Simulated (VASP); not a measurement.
# LaZnSbO: cell size against the level of theory, part 3 of 3

Which functional gives the lattice of LaZnSbO as experiment finds it, and is a dearer one worth its cost? The start is a computed cell from the Materials Project.

VASP 6.6.1, plane waves and PAW; the level of theory is named at each step.

So far. Step 3 (Relaxation with PBEsol): It ends at 20.62 Å³/atom, -5.3 % from the start, with -0.03 GPa left. The conventional cell has a = 4.194 and c = 9.381 Å. Step 4 (Relaxation with r2SCAN): It ends at 21.42 Å³/atom, -1.7 % from the start, with 0.01 GPa left. The conventional cell has a = 4.231 and c = 9.576 Å.

## Step 5: Relaxation with r2SCAN + rVV10

This step: r2SCAN with rVV10; plane waves and PAW (La, Zn, Sb, O) (VASP 6.6.1).

LUSE_VDW switches on a nonlocal correlation term for dispersion.

File INCAR:

```
SYSTEM = LaZnSbO
PREC = Accurate
ENCUT = 560
EDIFF = 1E-06
NELM = 100
ISMEAR = -1
SIGMA = 0.05
LREAL = .FALSE.
ALGO = Normal
METAGGA = R2SCAN
LUSE_VDW = .TRUE.
IVDW_NL = 2
BPARAM = 11.95
CPARAM = 0.0093
LASPH = .TRUE.
NBANDS = 42
LORBIT = 11
LWAVE = .FALSE.
LCHARG = .FALSE.
KPAR = 8
IBRION = 2
NSW = 60
ISIF = 3
EDIFFG = -0.01
```

File POSCAR:

```
LaZnSbO
1.0
    4.2462950000      0.0000000000      0.0000000000
    0.0000000000      4.2462950000      0.0000000000
    0.0000000000      0.0000000000      9.6660950000
La Zn Sb O
2 2 2 2
Direct
    0.0000000000      0.5000000000      0.8806920000
    0.5000000000      0.0000000000      0.1193080000
    0.0000000000      0.0000000000      0.5000000000
    0.5000000000      0.5000000000      0.5000000000
    0.5000000000      0.0000000000      0.6801500000
    0.0000000000      0.5000000000      0.3198500000
    0.5000000000      0.5000000000      0.0000000000
    0.0000000000      0.0000000000      0.0000000000
```

File KPOINTS:

```
Automatic mesh
0
Gamma
5 5 3
0 0 0
```

Potentials, in the order of the species: La, Zn, Sb and O (PBE family, release 64).

Started as:

```console
mpirun -np 8 vasp_std
```

What it wrote:

```text
[banner, memory and clock lines left out]
running    8 mpi-ranks, on    1 nodes
[...]
[... a notice as in an earlier step ...]

|                                                                             |
|               ----> ADVICE to this user running VASP <----                  |
|                                                                             |
|     You have switched on vdW-DFT.                                           |
|     This routine was written and supplied by Jiri Klimes. We recommend      |
|     that you carefully read and cite the following publications:            |
|       J. Klimes, D.R. Bowler, A. Michelides                                 |
|          J. Phys.: Cond Matt. 22 022201 (2010)                              |
|       J. Klimes, D.R. Bowler, A. Michelides                                 |
|          Phys. Rev. B. 83, 195131 (2011)                                    |
|     and references therein.                                                 |
[...]
Total rVV10 correction in eV:      1.7758119    78.7194424
Total rVV10 correction in eV:      1.7758119    78.7194424
Total rVV10 correction in eV:      1.7758119    78.7194424
Total rVV10 correction in eV:      1.7758119    78.7194424
Total rVV10 correction in eV:      1.7758119    78.7194424
Total rVV10 correction in eV:      1.7758119    78.7194424
   1 F= -.15448737E+03 E0= -.15448617E+03  d E =-.154487E+03
[... from here on, the cycles between the ionic steps are left out ...]
   2 F= -.15450139E+03 E0= -.15450007E+03  d E =-.140266E-01
   3 F= -.15451897E+03 E0= -.15451771E+03  d E =-.315996E-01
   4 F= -.15452450E+03 E0= -.15452302E+03  d E =-.553631E-02
   5 F= -.15452583E+03 E0= -.15452419E+03  d E =-.685873E-02
   6 F= -.15452596E+03 E0= -.15452429E+03  d E =-.699338E-02
   7 F= -.15452597E+03 E0= -.15452429E+03  d E =-.700195E-02
   8 F= -.15452601E+03 E0= -.15452433E+03  d E =-.362382E-04
   9 F= -.15452603E+03 E0= -.15452436E+03  d E =-.640860E-04
  10 F= -.15452603E+03 E0= -.15452435E+03  d E =-.572203E-04
  11 F= -.15452612E+03 E0= -.15452446E+03  d E =-.913315E-04
 trial-energy change:   -0.000091  1 .order   -0.000110   -0.000160   -0.000060
 step:   1.6410(harm=  1.6410)  dis= 0.00329  next Energy=  -154.526155 (dE=-0.128E-03)
 reached required accuracy - stopping structural energy minimisation
```

Run time: 30 min. Hardware: 8 MPI ranks of AMD EPYC 7R43, shared host; peak memory 6.4 GiB.

From OUTCAR (step 5):

```text
  Total       -0.0142518     -0.0142518     -0.0562959      0.0000000      0.0000000      0.0000000
  in kB       -0.1349606     -0.1349606     -0.5331080      0.0000000      0.0000000      0.0000000
  external PRESSURE =      -0.2676764 kB  Pullay stress =       0.0000000 kB

 POSITION                                       TOTAL-FORCE (eV/Angst)
 -----------------------------------------------------------------------------------
     -0.00000      2.10878      8.35860        -0.000000     -0.000000      0.000276
      2.10878      0.00000      1.15291         0.000000     -0.000000     -0.000276
     -0.00000      0.00000      4.75576         0.000000     -0.000000      0.000000
      2.10878      2.10878      4.75576        -0.000000     -0.000000      0.000000
      2.10878      0.00000      6.46216        -0.000000     -0.000000      0.005941
     -0.00000      2.10878      3.04936         0.000000      0.000000     -0.005941
      2.10878      2.10878      0.00000        -0.000000     -0.000000      0.000000
     -0.00000      0.00000      0.00000        -0.000000      0.000000      0.000000
 -----------------------------------------------------------------------------------
    total drift:                                0.000000      0.000000     -0.000000

  FREE ENERGIE OF THE ION-ELECTRON SYSTEM (eV)
  ---------------------------------------------------
  free  energy   TOTEN  =      -154.5261182668 eV

  energy  without entropy=     -154.5227970905  energy(sigma->0) =     -154.52445768

[... 2 parts as in an earlier step ...]

[... 2 further parts left out ...]
[key lines of the parts left out:]
E-fermi :   7.0801
```

Step by step:

```tsv
step	energy less that of the first step (eV)	largest force (eV/Å)	pressure (GPa)	volume (Å³)
1	0.0000	0.2258	-2.16	174.29
2	-0.0140	0.5056	1.83	166.98
3	-0.0316	0.2602	0.04	170.01
4	-0.0371	0.1145	0.05	169.50
5	-0.0385	0.0332	0.07	169.19
6	-0.0386	0.0395	0.07	169.11
7	-0.0386	0.0411	0.07	169.10
8	-0.0386	0.0170	-0.10	169.33
9	-0.0387	0.0287	-0.01	169.21
10	-0.0387	0.0198	-0.07	169.29
11	-0.0387	0.0059	-0.03	169.19
```

```tsv
conventional cell, symmetrised	before	after	change
a (Å)	4.246	4.218	-0.7 %
b (Å)	4.246	4.218	-0.7 %
c (Å)	9.666	9.512	-1.6 %
volume (Å³/atom)	21.79	21.15	-2.9 %
```

The atoms that moved most (Å, as changes of fractional coordinates times the final cell):

```tsv
atom	dx	dy	dz	length
La1	0.000	0.000	-0.018	0.018
La2	0.000	0.000	0.018	0.018
Sb5	0.000	0.000	-0.007	0.007
Sb6	0.000	0.000	0.007	0.007
```

The relaxed structure:

```xyz
8
Lattice="4.2176 0.0000 0.0000 0.0000 4.2176 0.0000 0.0000 0.0000 9.5115" Properties=species:S:1:pos:R:3 pbc="T T T"
La    0.0000    2.1088    8.3586
La    2.1088    0.0000    1.1529
Zn    0.0000    0.0000    4.7558
Zn    2.1088    2.1088    4.7558
Sb    2.1088    0.0000    6.4622
Sb    0.0000    2.1088    3.0494
O     2.1088    2.1088    0.0000
O     0.0000    0.0000    0.0000
```

It ends at 21.15 Å³/atom, -2.9 % from the start, with -0.03 GPa left. The conventional cell has a = 4.218 and c = 9.512 Å. Against plain r2SCAN, the dispersion term moves a by -0.3 % and c by -0.7 %.

## Step 6: Relaxation with vdW-DF-cx

This step: vdW-DF-cx; plane waves and PAW (La, Zn, Sb, O) (VASP 6.6.1).

vdW-DF-cx takes its exchange from the same plasmon model as its correlation.

INCAR, as its differences from that of step 5:

```diff
@@ -9,7 +9,5 @@
 ALGO = Normal
-METAGGA = R2SCAN
+GGA = CX
+AGGAC = 0
 LUSE_VDW = .TRUE.
-IVDW_NL = 2
-BPARAM = 11.95
-CPARAM = 0.0093
 LASPH = .TRUE.
```

POSCAR is that of step 5.

KPOINTS is that of step 5.

Started as:

```console
mpirun -np 8 vasp_std
```

What it wrote:

```text
[banner, memory and clock lines left out]
running    8 mpi-ranks, on    1 nodes
[...]
[... a notice as in an earlier step ...]

 [... a notice as in an earlier step ...]

 [... a notice as in an earlier step ...]

 LDA part: xc-table for (Slater+PW92), standard interpolation
 POSCAR, INCAR and KPOINTS ok, starting setup
[...]
entering main loop
       N       E                     dE             d eps       ncg     rms          rms(c)
DAV:   1     0.700723710301E+03    0.70072E+03   -0.27991E+04  1008   0.235E+03
DAV:   2     0.182178481647E+03   -0.51855E+03   -0.48839E+03  1162   0.406E+02
DAV:   3    -0.269580150233E+01   -0.18487E+03   -0.18008E+03  1408   0.222E+02
DAV:   4    -0.316805066576E+02   -0.28985E+02   -0.28262E+02  1764   0.975E+01
[...]
DAV:  14    -0.278017364637E+02   -0.85897E-05   -0.24335E-04  1808   0.846E-02    0.119E-02
DAV:  15    -0.278017367332E+02   -0.26953E-06   -0.21524E-05  1640   0.271E-02    0.534E-03
DAV:  16    -0.278017371185E+02   -0.38533E-06   -0.13767E-06   960   0.103E-02
   1 F= -.27801737E+02 E0= -.27797086E+02  d E =-.278017E+02
[... from here on, the cycles between the ionic steps are left out ...]
   2 F= -.27833431E+02 E0= -.27829052E+02  d E =-.316935E-01
   3 F= -.27853977E+02 E0= -.27849502E+02  d E =-.522397E-01
   4 F= -.27869114E+02 E0= -.27864670E+02  d E =-.151368E-01
   5 F= -.27876893E+02 E0= -.27872526E+02  d E =-.229166E-01
   6 F= -.27878924E+02 E0= -.27874568E+02  d E =-.203047E-02
   7 F= -.27879667E+02 E0= -.27875330E+02  d E =-.277406E-02
   8 F= -.27879890E+02 E0= -.27875581E+02  d E =-.222854E-03
   9 F= -.27880103E+02 E0= -.27875782E+02  d E =-.436011E-03
  10 F= -.27880102E+02 E0= -.27875782E+02  d E =-.435025E-03
  11 F= -.27880103E+02 E0= -.27875783E+02  d E =-.435975E-03
  12 F= -.27880182E+02 E0= -.27875860E+02  d E =-.785046E-04
 trial-energy change:   -0.000079  1 .order   -0.000070   -0.000101   -0.000039
 step:   1.0729(harm=  1.3346)  dis= 0.00143  next Energy=   -27.880188 (dE=-0.845E-04)
 reached required accuracy - stopping structural energy minimisation
```

The job ended after 23 min (8 MPI ranks; peak memory 7 GiB).

Parts of OUTCAR (step 6):

```text
  Total       -0.0094849     -0.0094849     -0.0067775      0.0000000      0.0000000      0.0000000
  in kB       -0.0915622     -0.0915622     -0.0654262      0.0000000      0.0000000      0.0000000
  external PRESSURE =      -0.0828502 kB  Pullay stress =       0.0000000 kB

 POSITION                                       TOTAL-FORCE (eV/Angst)
 -----------------------------------------------------------------------------------
     -0.00000      2.10652      8.20345         0.000000      0.000000     -0.009471
      2.10652      4.21304      1.14703        -0.000000     -0.000000      0.009471
     -0.00000      0.00000      4.67524        -0.000000      0.000000      0.000000
      2.10652      2.10652      4.67524         0.000000      0.000000      0.000000
      2.10652      0.00000      6.39513         0.000000      0.000000     -0.007465
     -0.00000      2.10652      2.95535        -0.000000     -0.000000      0.007465
      2.10652      2.10652      0.00000        -0.000000      0.000000      0.000000
      0.00000      0.00000      0.00000        -0.000000     -0.000000      0.000000
 -----------------------------------------------------------------------------------
    total drift:                                0.000000      0.000000     -0.000000

  FREE ENERGIE OF THE ION-ELECTRON SYSTEM (eV)
  ---------------------------------------------------
  free  energy   TOTEN  =       -27.8801818823 eV

  energy  without entropy=      -27.8715377747  energy(sigma->0) =      -27.87585983

[... 2 parts as in an earlier step ...]

[... 2 further parts left out ...]
[key lines of the parts left out:]
E-fermi :   7.1338
```

It ends at 20.75 Å³/atom, -4.8 % from the start, with -0.01 GPa left. The conventional cell has a = 4.213 and c = 9.350 Å.

## Step 7: Relaxation with AM05

This step: AM05; plane waves and PAW (La, Zn, Sb, O) (VASP 6.6.1).

AM05 is built from the electron gas and the surface model, and does well on lattice constants.

INCAR, as its differences from that of step 6:

```diff
@@ -9,7 +9,5 @@
 ALGO = Normal
-GGA = CX
-AGGAC = 0
-LUSE_VDW = .TRUE.
+GGA = AM
+NBANDS = 42
 LASPH = .TRUE.
-NBANDS = 42
 LORBIT = 11
```

POSCAR is that of step 6.

KPOINTS is that of step 6.

Started as:

```console
mpirun -np 8 vasp_std
```

What it wrote:

```text
[... set-up lines as in an earlier step ...]
 entering main loop
       N       E                     dE             d eps       ncg     rms          rms(c)
DAV:   1     0.681505062652E+03    0.68151E+03   -0.27970E+04  1008   0.235E+03
DAV:   2     0.162726868093E+03   -0.51878E+03   -0.48876E+03  1176   0.405E+02
DAV:   3    -0.215865251885E+02   -0.18431E+03   -0.17947E+03  1440   0.221E+02
DAV:   4    -0.492251337340E+02   -0.27639E+02   -0.26894E+02  1738   0.967E+01
[...]
DAV:  14    -0.455065637868E+02   -0.14982E-04   -0.20291E-04  1656   0.719E-02    0.124E-02
DAV:  15    -0.455065644344E+02   -0.64760E-06   -0.28537E-05  1776   0.359E-02    0.383E-03
DAV:  16    -0.455065652631E+02   -0.82865E-06   -0.25211E-06  1136   0.109E-02
   1 F= -.45506565E+02 E0= -.45502095E+02  d E =-.455066E+02
[... from here on, the cycles between the ionic steps are left out ...]
   2 F= -.45537055E+02 E0= -.45532827E+02  d E =-.304899E-01
   3 F= -.45577728E+02 E0= -.45573413E+02  d E =-.711631E-01
   4 F= -.45585528E+02 E0= -.45581169E+02  d E =-.779967E-02
   5 F= -.45589429E+02 E0= -.45585038E+02  d E =-.117007E-01
   6 F= -.45590222E+02 E0= -.45585850E+02  d E =-.793375E-03
   7 F= -.45590790E+02 E0= -.45586453E+02  d E =-.136099E-02
[...]
reached required accuracy - stopping structural energy minimisation
```

Wall time 4.3 min (8 MPI ranks); peak memory 3.3 GiB.

OUTCAR, selected parts (step 7):

```text
  Total       -0.0061037     -0.0061037     -0.0449538      0.0000000      0.0000000      0.0000000
  in kB       -0.0589864     -0.0589864     -0.4344344      0.0000000      0.0000000      0.0000000
  external PRESSURE =      -0.1841358 kB  Pullay stress =       0.0000000 kB

 POSITION                                       TOTAL-FORCE (eV/Angst)
 -----------------------------------------------------------------------------------
     -0.00000      2.09763      8.27315        -0.000000      0.000000      0.007963
      2.09763      0.00000      1.14646         0.000000     -0.000000     -0.007963
     -0.00000      0.00000      4.70981         0.000000     -0.000000      0.000000
      2.09763      2.09763      4.70981        -0.000000     -0.000000      0.000000
      2.09763      0.00000      6.41845         0.000000     -0.000000     -0.008537
      4.19527      2.09763      3.00116        -0.000000      0.000000      0.008537
      2.09763      2.09763      9.41961        -0.000000     -0.000000      0.000000
     -0.00000      0.00000      9.41961        -0.000000     -0.000000      0.000000
 -----------------------------------------------------------------------------------
    total drift:                                0.000000      0.000000      0.000000

  FREE ENERGIE OF THE ION-ELECTRON SYSTEM (eV)
  ---------------------------------------------------
  free  energy   TOTEN  =       -45.5907900983 eV

  energy  without entropy=      -45.5821158769  energy(sigma->0) =      -45.58645299

[... 2 parts as in an earlier step ...]

[... 2 further parts left out ...]
[key lines of the parts left out:]
E-fermi :   7.2316
```

It ends at 20.72 Å³/atom, -4.9 % from the start, with -0.02 GPa left. The conventional cell has a = 4.195 and c = 9.420 Å.

## Step 8: The cells as a table

This step: relaxed cells at several levels; plane waves and PAW (VASP 6.6.1).

No new run; the numbers come from the runs before.

Lengths are those of the conventional cell; cost is the wall time of each run, as given at its step, times its ranks, without the set-up around it. Results by level, by row:

```tsv
level	volume (Å³/atom)	change from the start (%)	a (Å)	c (Å)	cost (core minutes)
LDA	20.04	-8	4.16	9.263	27.5
PBEsol	20.62	-5.3	4.194	9.381	30.9
r2SCAN	21.42	-1.7	4.231	9.576	88.8
r2SCAN + rVV10	21.15	-2.9	4.218	9.512	238
vdW-DF-cx	20.75	-4.8	4.213	9.35	187
AM05	20.72	-4.9	4.195	9.42	34.7
```

## Step 9: Outcome

| Quantity | Value |
| --- | --- |
| volume, LDA | 20.04 Å³/atom |
| volume, PBEsol | 20.62 Å³/atom |
| volume, r2SCAN | 21.42 Å³/atom |
| volume, r2SCAN + rVV10 | 21.15 Å³/atom |
| volume, vdW-DF-cx | 20.75 Å³/atom |
| volume, AM05 | 20.72 Å³/atom |

**Reading.** For LaZnSbO the levels give volumes between 20.04 Å³/atom (LDA) and 21.42 Å³/atom (r2SCAN), a spread of 6.9 %, while the cost of the finished runs spans a factor of 8.7. Within 1 % of experiment on every length: r2SCAN and r2SCAN + rVV10. The nearest, r2SCAN + rVV10, took 2.7 times the core time of r2SCAN and lowers the largest miss from 0.40 to 0.28 %. Thermal and zero-point expansion, often some tenths of a per cent in length, bear on this order: with the measured lengths lowered by an assumed 0.4 % the nearest is still r2SCAN + rVV10. The costs hold the number of ionic steps as well as the price of the functional. Adding rVV10 to r2SCAN changes the volume by -1.3 % (a by -0.3 % and c by -0.7 %). Within 0.02 Å all end in space group P4/nmm; the runs can't lower the symmetry of the start. Each is a single relaxation on the plane waves of the start cell, so larger changes of volume carry a basis-set error that was not tested here.

Calculation against experiment:

```
              quantity  measured             LDA          PBEsol          r2SCAN  r2SCAN + rVV10       vdW-DF-cx            AM05
lattice constant a (Å)     4.227  4.160 (-1.6 %)  4.194 (-0.8 %)  4.231 (+0.1 %)  4.218 (-0.2 %)  4.213 (-0.3 %)  4.195 (-0.7 %)
lattice constant c (Å)     9.538  9.263 (-2.9 %)  9.381 (-1.6 %)  9.576 (+0.4 %)  9.512 (-0.3 %)  9.350 (-2.0 %)  9.420 (-1.2 %)
```

Measured values from arxiv:0804.1855 (2008).

**Verdict.** For the lattice constant a, of the levels listed nearest comes r2SCAN (+0.1 %, good agreement) and farthest LDA (-1.6 %, a clear miss). For the lattice constant c, of the levels listed nearest comes r2SCAN + rVV10 (-0.3 %, good agreement) and farthest LDA (-2.9 %, a clear miss). The grades are ours: good and fair within 0.7 and 1.5 % for the lattice constant a and 0.8 and 2 % for the lattice constant c. For lattice constants the calculation has a static lattice, without zero-point motion or thermal expansion (measured at up to 300 K).

[Lines on the potential files, build, host, timing and source positions are cut from VASP's logs without a mark.]

[Logs are printed without paths, hosts, clocks, repeated set-up lines and the standing remarks that a program may print on its own settings, such as how far it seeks lower states.]

[Hosts, paths, dates, database ids (printed as entryN), source tags and the programs' standing remarks are cut or masked in the printed files.]

[A measured line is paired with the nearest computed mode of its activity, which favours agreement.]

[In band tables of VASP the shares of atoms and orbitals are scaled to a sum of 1 inside the atoms' spheres.]
